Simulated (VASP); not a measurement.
# KRb2ScF6 (Fm-3m) in VASP: a series of runs

The runs below take KRb2ScF6 through single point, with r2SCAN.

All numbers are computed with VASP 6.6.1; they aren't measurements. Logs are shortened: lines on timing, memory, paths and dates and some standing lists are left out, and cuts for length are marked.

## (1) The cell of the first run

The structure is cubic, space group Fm-3m (No. 225). Conventional cell: a = 8.841 Å, b = 8.841 Å, c = 8.841 Å, α = 90.00°, β = 90.00°, γ = 90.00°. Within 3.2 Å of K (site symmetry m-3m) lie 6 F at 2.43 Å. Rb (site symmetry -43m) has 12 F at 3.13 Å and 4 K at 3.83 Å and 4 Sc at 3.83 Å within 4.1 Å. Sc (site symmetry m-3m) has 6 F at 1.99 Å within 2.6 Å. F (site symmetry 4mm) has 1 Sc at 1.99 Å and 1 K at 2.43 Å within 2.6 Å.

## (2) Single point, r2SCAN

File POSCAR:

```
KRb2ScF6
1.0
    0.0000000000      4.4206619500      4.4206619500
    4.4206619500      0.0000000000      4.4206619500
    4.4206619500      4.4206619500      0.0000000000
K Rb Sc F
1 2 1 6
Direct
    0.5000000000      0.5000000000      0.5000000000
    0.2500000000      0.2500000000      0.2500000000
    0.7500000000      0.7500000000      0.7500000000
    0.0000000000      0.0000000000      0.0000000000
    0.7744829397      0.2255170603      0.2255170603
    0.2255170603      0.7744829397      0.2255170603
    0.2255170603      0.7744829397      0.7744829397
    0.7744829397      0.2255170603      0.7744829397
    0.2255170603      0.2255170603      0.7744829397
    0.7744829397      0.7744829397      0.2255170603
```

File INCAR.step1:

```
PREC = Accurate
ENCUT = 520
ISMEAR = -1
SIGMA = 0.02
LREAL = False
LASPH = True
NELM = 60
NBANDS = 51
GGA = PE
ALGO = Normal
EDIFF = 1E-4
LWAVE = True
LCHARG = False
```

File INCAR.step2:

```
PREC = Accurate
ENCUT = 520
EDIFF = 1E-6
ISMEAR = -1
SIGMA = 0.02
LREAL = False
LASPH = True
NELM = 60
ALGO = Normal
ISIF = 2
LWAVE = False
LCHARG = False
METAGGA = R2SCAN
LMIXTAU = True
NBANDS = 51
ISTART = 1
```

File KPOINTS:

```
regular mesh
0
Gamma
  6 6 6
```

Potentials or basis: VASP PAW PBE potentials, release 64 (K_sv, Rb_sv, Sc_sv, F).

On the command line:

```sh
$ cat potpaw_PBE.64/K_sv/POTCAR potpaw_PBE.64/Rb_sv/POTCAR potpaw_PBE.64/Sc_sv/POTCAR potpaw_PBE.64/F/POTCAR > POTCAR
$ cp INCAR.step1 INCAR
$ mpirun -np 1 vasp_std > vasp.out
$ cp INCAR.step2 INCAR
$ mpirun -np 1 vasp_std > vasp.out
```

OUTCAR:

```text
PREC = Accurate
   ENCUT = 520
   EDIFF = 1E-6
   ISMEAR = -1
   LREAL = False
   LASPH = True
   NELM = 60
   ISIF = 2
   METAGGA = R2SCAN
   ISTART = 1

 ion  position               nearest neighbor table
   1  0.500  0.500  0.500-   5 2.43   6 2.43   7 2.43   8 2.43   9 2.43  10 2.43   2 3.83   3 3.83
                             2 3.83   2 3.83   2 3.83   3 3.83   3 3.83   3 3.83
   2  0.250  0.250  0.250-   5 3.13   8 3.13  10 3.13   6 3.13   7 3.13  10 3.13   7 3.13   8 3.13
                             9 3.13   5 3.13   6 3.13   9 3.13   4 3.83   1 3.83   4 3.83   4 3.83
   3  0.750  0.750  0.750-   7 3.13   8 3.13  10 3.13   5 3.13   6 3.13  10 3.13   5 3.13   8 3.13
                             9 3.13   6 3.13   7 3.13   9 3.13   1 3.83   4 3.83   1 3.83   1 3.83
   4  0.000  0.000  0.000-   5 1.99   6 1.99   7 1.99   8 1.99   9 1.99  10 1.99   2 3.83   3 3.83
                             3 3.83   3 3.83   3 3.83   2 3.83   2 3.83   2 3.83
   5  0.774  0.226  0.226-   4 1.99   1 2.43   3 3.13   2 3.13   3 3.13   2 3.13
   6  0.226  0.774  0.226-   4 1.99   1 2.43   3 3.13   2 3.13   3 3.13   2 3.13
   7  0.226  0.774  0.774-   4 1.99   1 2.43   3 3.13   3 3.13   2 3.13   2 3.13
   8  0.774  0.226  0.774-   4 1.99   1 2.43   3 3.13   3 3.13   2 3.13   2 3.13
   9  0.226  0.226  0.774-   4 1.99   1 2.43   3 3.13   2 3.13   3 3.13   2 3.13
  10  0.774  0.774  0.226-   4 1.99   1 2.43   3 3.13   3 3.13   2 3.13   2 3.13

  LATTYP: Found a face centered cubic cell.
 ALAT       =     8.8413239000

  Lattice vectors:

 A1 = (   0.0000000000,   4.4206619500,   4.4206619500)
 A2 = (   4.4206619500,   0.0000000000,   4.4206619500)
 A3 = (   4.4206619500,   4.4206619500,   0.0000000000)

Analysis of symmetry for initial positions (statically):
=====================================================================
 Subroutine PRICEL returns:
 Original cell was already a primitive cell.

 Routine SETGRP: Setting up the symmetry group for a
 face centered cubic supercell.

 Subroutine GETGRP returns: Found 48 space group operations
 (whereof 48 operations were pure point group operations)
 out of a pool of 48 trial point group operations.

The static configuration has the point symmetry O_h .

Analysis of symmetry for dynamics (positions and initial velocities):
=====================================================================
 Subroutine PRICEL returns:
 Original cell was already a primitive cell.

 Routine SETGRP: Setting up the symmetry group for a
 face centered cubic supercell.

 Subroutine GETGRP returns: Found 48 space group operations
 (whereof 48 operations were pure point group operations)
 out of a pool of 48 trial point group operations.

The dynamic configuration has the point symmetry O_h .

 Subroutine INISYM returns: Found 48 space group operations
 (whereof 48 operations are pure point group operations),
 and found     1 'primitive' translations

----------------------------------------------------------------------------------------

                                     Primitive cell

  volume of cell :     172.7794

  direct lattice vectors                    reciprocal lattice vectors
     0.000000000  4.420661950  4.420661950    -0.113105233  0.113105233  0.113105233
     4.420661950  0.000000000  4.420661950     0.113105233 -0.113105233  0.113105233
     4.420661950  4.420661950  0.000000000     0.113105233  0.113105233 -0.113105233

  length of vectors
     6.251760084  6.251760084  6.251760084     0.195904010  0.195904010  0.195904010

  position of ions in fractional coordinates (direct lattice)
     0.500000000  0.500000000  0.500000000
     0.250000000  0.250000000  0.250000000
     0.750000000  0.750000000  0.750000000
     0.000000000  0.000000000  0.000000000
     0.774482940  0.225517060  0.225517060
     0.225517060  0.774482940  0.225517060
     0.225517060  0.774482940  0.774482940
     0.774482940  0.225517060  0.774482940
     0.225517060  0.225517060  0.774482940
     0.774482940  0.774482940  0.225517060

  ion indices of the primitive-cell ions
   primitive index   ion index
                 1           1
                 2           2
                 3           3
                 4           4
                 5           5
                 6           6
                 7           7
                 8           8
                 9           9
                10          10

----------------------------------------------------------------------------------------

 KPOINTS: regular mesh

Automatic generation of k-mesh.
 Grid dimensions read from file:
 generate k-points for:    6    6    6

 Generating k-lattice:

  Cartesian coordinates                     Fractional coordinates (reciprocal lattice)
    -0.018850872  0.018850872  0.018850872     0.166666667  0.000000000  0.000000000
     0.018850872 -0.018850872  0.018850872     0.000000000  0.166666667  0.000000000
[... 63 lines left out ...]
  volume/ion in A,a.u.               =      17.28       116.60
  Fermi-wavevector in a.u.,A,eV,Ry     =   1.266507  2.393351 21.824282  1.604039
  Thomas-Fermi vector in A             =   2.399704
   LORBIT       =      0    0 simple, 1 ext, 2 COOP (PROOUT), +10 PAW based schemes
   METAGGA = R2SCAN    functional components
   LHFCALC =     F    Hartree Fock is set to
   AEXX    =    0.0000 exact exchange contribution
   IVDW    =     0    specifies the selected vdW correction
   LEPSILON=     F    determine dielectric tensor
   LRPA    =     F    only Hartree local field effects (RPA)
 non-spin polarized calculation
  energy-cutoff  :      520.00
  volume of cell :      172.78
 maximum number of plane-waves:      4720
 NGX is ok and might be reduce to    48
   NGX = 23   NGY = 23   NGZ = 23

 number of electron      79.9999992 magnetization

 Free energy of the ion-electron system (eV)
  ---------------------------------------------------
  ext. energy  EPLUGINS =         0.00000000
  ---------------------------------------------------
  free energy    TOTEN  =       -99.19803141 eV

  energy without entropy =      -99.19803141  energy(sigma->0) =      -99.19803141

 E-fermi :  -2.6090     XC(G=0):  -9.3749

 val. band max:       -3.0844212180   @ k =   0.0000   0.0000   0.0000
 cond. band min:       4.6783741487   @ k =   0.0000   0.0000   0.0000
 fundamental gap:      7.7627953667
 Fermi energy:        -2.6090259741

 k-point     1 :       0.0000    0.0000    0.0000
  band No.  band energies     occupation
      1     -49.9993      2.00000
      2     -28.7021      2.00000
      3     -28.0985      2.00000
      4     -28.0985      2.00000
      5     -28.0985      2.00000
      6     -26.5146      2.00000
[... 43 lines left out ...]
     50       7.8356      0.00000
     51       7.8356      0.00000

 k-point     2 :       0.1667    0.0000    0.0000
  band No.  band energies     occupation
      1     -49.9993      2.00000
      2     -28.7050      2.00000
      3     -28.0983      2.00000
      4     -28.0983      2.00000
      5     -28.0944      2.00000
      6     -26.5102      2.00000
[... 43 lines left out ...]
     50       8.0440      0.00000
     51       8.0440      0.00000

 k-point     3 :       0.3333    0.0000    0.0000
  band No.  band energies     occupation
      1     -49.9992      2.00000
      2     -28.7107      2.00000
      3     -28.0980      2.00000
      4     -28.0980      2.00000
      5     -28.0865      2.00000
      6     -26.4997      2.00000
[... 43 lines left out ...]
     50       8.3741      0.00000
     51       8.3755      0.00000
[... 595 lines left out ...]
 k-point    15 :      -0.3333    0.3333    0.1667
  band No.  band energies     occupation
      1     -49.9992      2.00000
      2     -28.7067      2.00000
      3     -28.0996      2.00000
      4     -28.0990      2.00000
      5     -28.0904      2.00000
      6     -26.4871      2.00000
[... 43 lines left out ...]
     50       8.2954      0.00000
     51       8.5252      0.00000

 k-point    16 :      -0.3333    0.5000    0.1667
  band No.  band energies     occupation
      1     -49.9992      2.00000
      2     -28.7034      2.00000
      3     -28.1009      2.00000
      4     -28.0996      2.00000
      5     -28.0939      2.00000
      6     -26.4883      2.00000
[... 43 lines left out ...]
     50       8.5663      0.00000
     51       8.7198      0.00000

------------------------ aborting loop because EDIFF is reached ----------------------------------------

  FORCE on cell =-STRESS in cart. coord.  units (eV):
  Direction    XX          YY          ZZ          XY          YZ          ZX
  --------------------------------------------------------------------------------------
  -------------------------------------------------------------------------------------
  Total        3.4484906      3.4484906      3.4484906      0.0000000     -0.0000000      0.0000000
  in kB       31.9777363     31.9777363     31.9777363      0.0000000     -0.0000000      0.0000000
  external PRESSURE =      31.9777363 kB  Pullay stress =       0.0000000 kB

 VOLUME and BASIS-vectors are now :
 -----------------------------------------------------------------------------
  energy-cutoff  :      520.00
  volume of cell :      172.78
      direct lattice vectors                 reciprocal lattice vectors
     0.000000000  4.420661950  4.420661950    -0.113105233  0.113105233  0.113105233
     4.420661950  0.000000000  4.420661950     0.113105233 -0.113105233  0.113105233
     4.420661950  4.420661950  0.000000000     0.113105233  0.113105233 -0.113105233

 POSITION                                       TOTAL-FORCE (eV/Angst)
 -----------------------------------------------------------------------------------
      4.42066      4.42066      4.42066         0.000000     -0.000000      0.000000
      2.21033      2.21033      2.21033        -0.000000     -0.000000     -0.000000
      6.63099      6.63099      6.63099        -0.000000     -0.000000     -0.000000
      0.00000      0.00000      0.00000         0.000000     -0.000000      0.000000
      1.99387      4.42066      4.42066         0.093113     -0.000000      0.000000
      4.42066      1.99387      4.42066         0.000000      0.093113      0.000000
      6.84745      4.42066      4.42066        -0.093113     -0.000000      0.000000
      4.42066      6.84745      4.42066         0.000000     -0.093113      0.000000
      4.42066      4.42066      1.99387         0.000000     -0.000000      0.093113
      4.42066      4.42066      6.84745         0.000000     -0.000000     -0.093113
 -----------------------------------------------------------------------------------
    total drift:                                0.000000      0.000000      0.000000

  FREE ENERGIE OF THE ION-ELECTRON SYSTEM (eV)
  ---------------------------------------------------
  free  energy   TOTEN  =       -99.1980314138 eV

  energy  without entropy=      -99.1980314138  energy(sigma->0) =      -99.19803141
```

It took 13 min on 1 thread of Intel Xeon Platinum 8259CL at 2.50GHz (Skylake/Cascade Lake), shared host; peak memory 0.44 GiB.

Results:

```
Free energy            : -99.1980 eV
Pressure               : 3.2 GPa
Largest force          : 0.093 eV/Å
Band gap on the k mesh : 7.76 eV
```

Forces on the atoms (eV/Å):
```
K    0.000  0.000  0.000
Rb   0.000  0.000  0.000
Rb   0.000  0.000  0.000
Sc   0.000  0.000  0.000
F    0.093  0.000  0.000
F    0.000  0.093  0.000
F   -0.093  0.000  0.000
F    0.000 -0.093  0.000
F    0.000  0.000  0.093
F    0.000  0.000 -0.093
```

Caveat: the cell stands under pressure; the PAW data sets were made with another functional, which shifts forces and pressure a little.

## (3) Single point, r2SCAN

This run uses another cell than the first one, of 17.65 Å³/atom.

File POSCAR:

```
KRb2ScF6
1.0
    0.0000000000      4.4517943900      4.4517943900
    4.4517943900      0.0000000000      4.4517943900
    4.4517943900      4.4517943900      0.0000000000
K Rb Sc F
1 2 1 6
Direct
    0.5000000000      0.5000000000      0.5000000000
    0.2500000000      0.2500000000      0.2500000000
    0.7500000000      0.7500000000      0.7500000000
    0.0000000000      0.0000000000      0.0000000000
    0.7753229622      0.2246770378      0.2246770378
    0.2246770378      0.7753229622      0.2246770378
    0.2246770378      0.7753229622      0.7753229622
    0.7753229622      0.2246770378      0.7753229622
    0.2246770378      0.2246770378      0.7753229622
    0.7753229622      0.7753229622      0.2246770378
```

File INCAR.step1:

```
SYSTEM = KRb2ScF6
PREC = Accurate
ENCUT = 520
ISMEAR = -1
SIGMA = 0.02
LREAL = .FALSE.
LASPH = .TRUE.
NELM = 80
NBANDS = 51
GGA = PE
ALGO = Normal
EDIFF = 1E-4
LWAVE = .TRUE.
LCHARG = .FALSE.
```

File INCAR.step2:

```
SYSTEM = KRb2ScF6
PREC = Accurate
ENCUT = 520
EDIFF = 1E-6
ISMEAR = -1
SIGMA = 0.02
LREAL = .FALSE.
LASPH = .TRUE.
NELM = 80
ALGO = Normal
ISIF = 2
LWAVE = .FALSE.
LCHARG = .FALSE.
METAGGA = R2SCAN
LMIXTAU = .TRUE.
NBANDS = 51
ISTART = 1
```

File KPOINTS:

```
Automatic mesh
0
G
  6 6 6
  0 0 0
```

Potentials or basis: VASP PAW PBE potentials, release 64 (K_sv, Rb_sv, Sc_sv, F).

On the command line:

```sh
$ cat potpaw_PBE.64/K_sv/POTCAR potpaw_PBE.64/Rb_sv/POTCAR potpaw_PBE.64/Sc_sv/POTCAR potpaw_PBE.64/F/POTCAR > POTCAR
$ cp INCAR.step1 INCAR
$ mpirun -np 1 vasp_std > vasp.out
$ cp INCAR.step2 INCAR
$ mpirun -np 1 vasp_std > vasp.out
```

Run time: 15 min. Hardware: 1 thread of Intel Xeon Platinum 8259CL at 2.50GHz (Skylake/Cascade Lake), shared host; peak memory 0.44 GiB.

It converged, with:

| Property | Result |
| --- | --- |
| Free energy | -99.2599 eV |
| Pressure | 2.1 GPa |
| Largest force | 0.092 eV/Å |
| Band gap on the k mesh | 7.64 eV |

Forces on the atoms (eV/Å):
```
K    0.000  0.000  0.000
Rb   0.000  0.000  0.000
Rb   0.000  0.000  0.000
Sc   0.000  0.000  0.000
F    0.092  0.000  0.000
F    0.000  0.092  0.000
F   -0.092  0.000  0.000
F    0.000 -0.092  0.000
F    0.000  0.000  0.092
F    0.000  0.000 -0.092
```

Levels at points of the mesh, in eV from the valence-band top:
```csv
k point,band 38,band 39,band 40,band 41,band 42,band 43
"(0.00, 0.00, 0.00)",0.00,0.00,0.00,7.64,8.13,8.13
"(0.50, 0.00, 0.00)",-0.13,-0.13,-0.10,8.24,8.24,8.25
"(0.50, 0.50, 0.00)",-0.19,-0.19,-0.01,8.18,8.29,8.29
```

Caveat: the PAW data sets were made with another functional, which shifts forces and pressure a little.

## (4) Single point, r2SCAN

This run uses another cell than the first one, of 18.01 Å³/atom.

File POSCAR:

```
KRb2ScF6
1.0
    0.0000000000      4.4824973900      4.4824973900
    4.4824973900      0.0000000000      4.4824973900
    4.4824973900      4.4824973900      0.0000000000
K Rb Sc F
1 2 1 6
Direct
    0.5000000000      0.5000000000      0.5000000000
    0.2500000000      0.2500000000      0.2500000000
    0.7500000000      0.7500000000      0.7500000000
    0.0000000000      0.0000000000      0.0000000000
    0.7761858797      0.2238141203      0.2238141203
    0.2238141203      0.7761858797      0.2238141203
    0.2238141203      0.7761858797      0.7761858797
    0.7761858797      0.2238141203      0.7761858797
    0.2238141203      0.2238141203      0.7761858797
    0.7761858797      0.7761858797      0.2238141203
```

File INCAR.step1:

```
SYSTEM = KRb2ScF6
ALGO = Normal
EDIFF = 1E-4
ENCUT = 520
GGA = PE
ISMEAR = -1
LASPH = .TRUE.
LCHARG = .FALSE.
LREAL = .FALSE.
LWAVE = .TRUE.
NBANDS = 51
NELM = 80
PREC = Accurate
SIGMA = 0.02
```

File INCAR.step2:

```
SYSTEM = KRb2ScF6
ALGO = Normal
EDIFF = 1E-6
ENCUT = 520
ISIF = 2
ISMEAR = -1
ISTART = 1
LASPH = .TRUE.
LCHARG = .FALSE.
LMIXTAU = .TRUE.
LREAL = .FALSE.
LWAVE = .FALSE.
METAGGA = R2SCAN
NBANDS = 51
NELM = 80
PREC = Accurate
SIGMA = 0.02
```

File KPOINTS:

```
k-points
0
G
  6 6 6
  0 0 0
```

On the command line:

```sh
$ cat potpaw_PBE.64/K_sv/POTCAR potpaw_PBE.64/Rb_sv/POTCAR potpaw_PBE.64/Sc_sv/POTCAR potpaw_PBE.64/F/POTCAR > POTCAR
$ cp INCAR.step1 INCAR
$ mpirun -np 1 vasp_std > vasp.out
$ cp INCAR.step2 INCAR
$ mpirun -np 1 vasp_std > vasp.out
```

Wall time 16 min (1 thread of Intel Xeon Platinum 8259CL at 2.50GHz (Skylake/Cascade Lake), shared host); peak memory 0.45 GiB.

Results (log left out):

| Property | Result |
| --- | --- |
| Free energy | -99.2974 eV |
| Pressure | 1.1 GPa |
| Largest force | 0.091 eV/Å |
| Band gap on the k mesh | 7.53 eV |

Forces on the atoms (eV/Å):
```
K    0.000  0.000  0.000
Rb   0.000  0.000  0.000
Rb   0.000  0.000  0.000
Sc   0.000  0.000  0.000
F    0.091  0.000  0.000
F    0.000  0.091  0.000
F   -0.091  0.000  0.000
F    0.000 -0.091  0.000
F    0.000  0.000  0.091
F    0.000  0.000 -0.091
```

Levels at points of the mesh, in eV from the valence-band top:
| k point | band 38 | band 39 | band 40 | band 41 | band 42 | band 43 |
| --- | --- | --- | --- | --- | --- | --- |
| (0.00, 0.00, 0.00) | 0.00 | 0.00 | 0.00 | 7.53 | 8.07 | 8.07 |
| (0.50, 0.00, 0.00) | -0.12 | -0.12 | -0.09 | 8.17 | 8.17 | 8.19 |
| (0.50, 0.50, 0.00) | -0.21 | -0.21 | -0.01 | 8.12 | 8.23 | 8.23 |

Caveat: the PAW data sets were made with another functional, which shifts forces and pressure a little.

## (5) Overview

```tsv
cell	gap on the mesh (eV)	pressure (GPa)	largest force (eV/Å)
a = 6.252 Å, angles 60.0°, 10 atoms, atomic positions A	7.76	3.2	0.09
a = 6.296 Å, angles 60.0°, 10 atoms, atomic positions B	7.64	2.1	0.09
a = 6.339 Å, angles 60.0°, 10 atoms, atomic positions C	7.53	1.1	0.09
```

Alike in all rows: task single point; level r2SCAN; potentials or basis VASP PAW PBE potentials, release 64 (K_sv, Rb_sv, Sc_sv, F); no spin polarisation; k mesh 6 × 6 × 6; cutoff (eV) 520; smearing fermi-dirac 0.02 eV.

Caveats: the PAW data sets were made with another functional, which shifts forces and pressure a little; the cell stands under pressure (at least some runs).

Absolute energies hang on the potentials; compare differences alone.
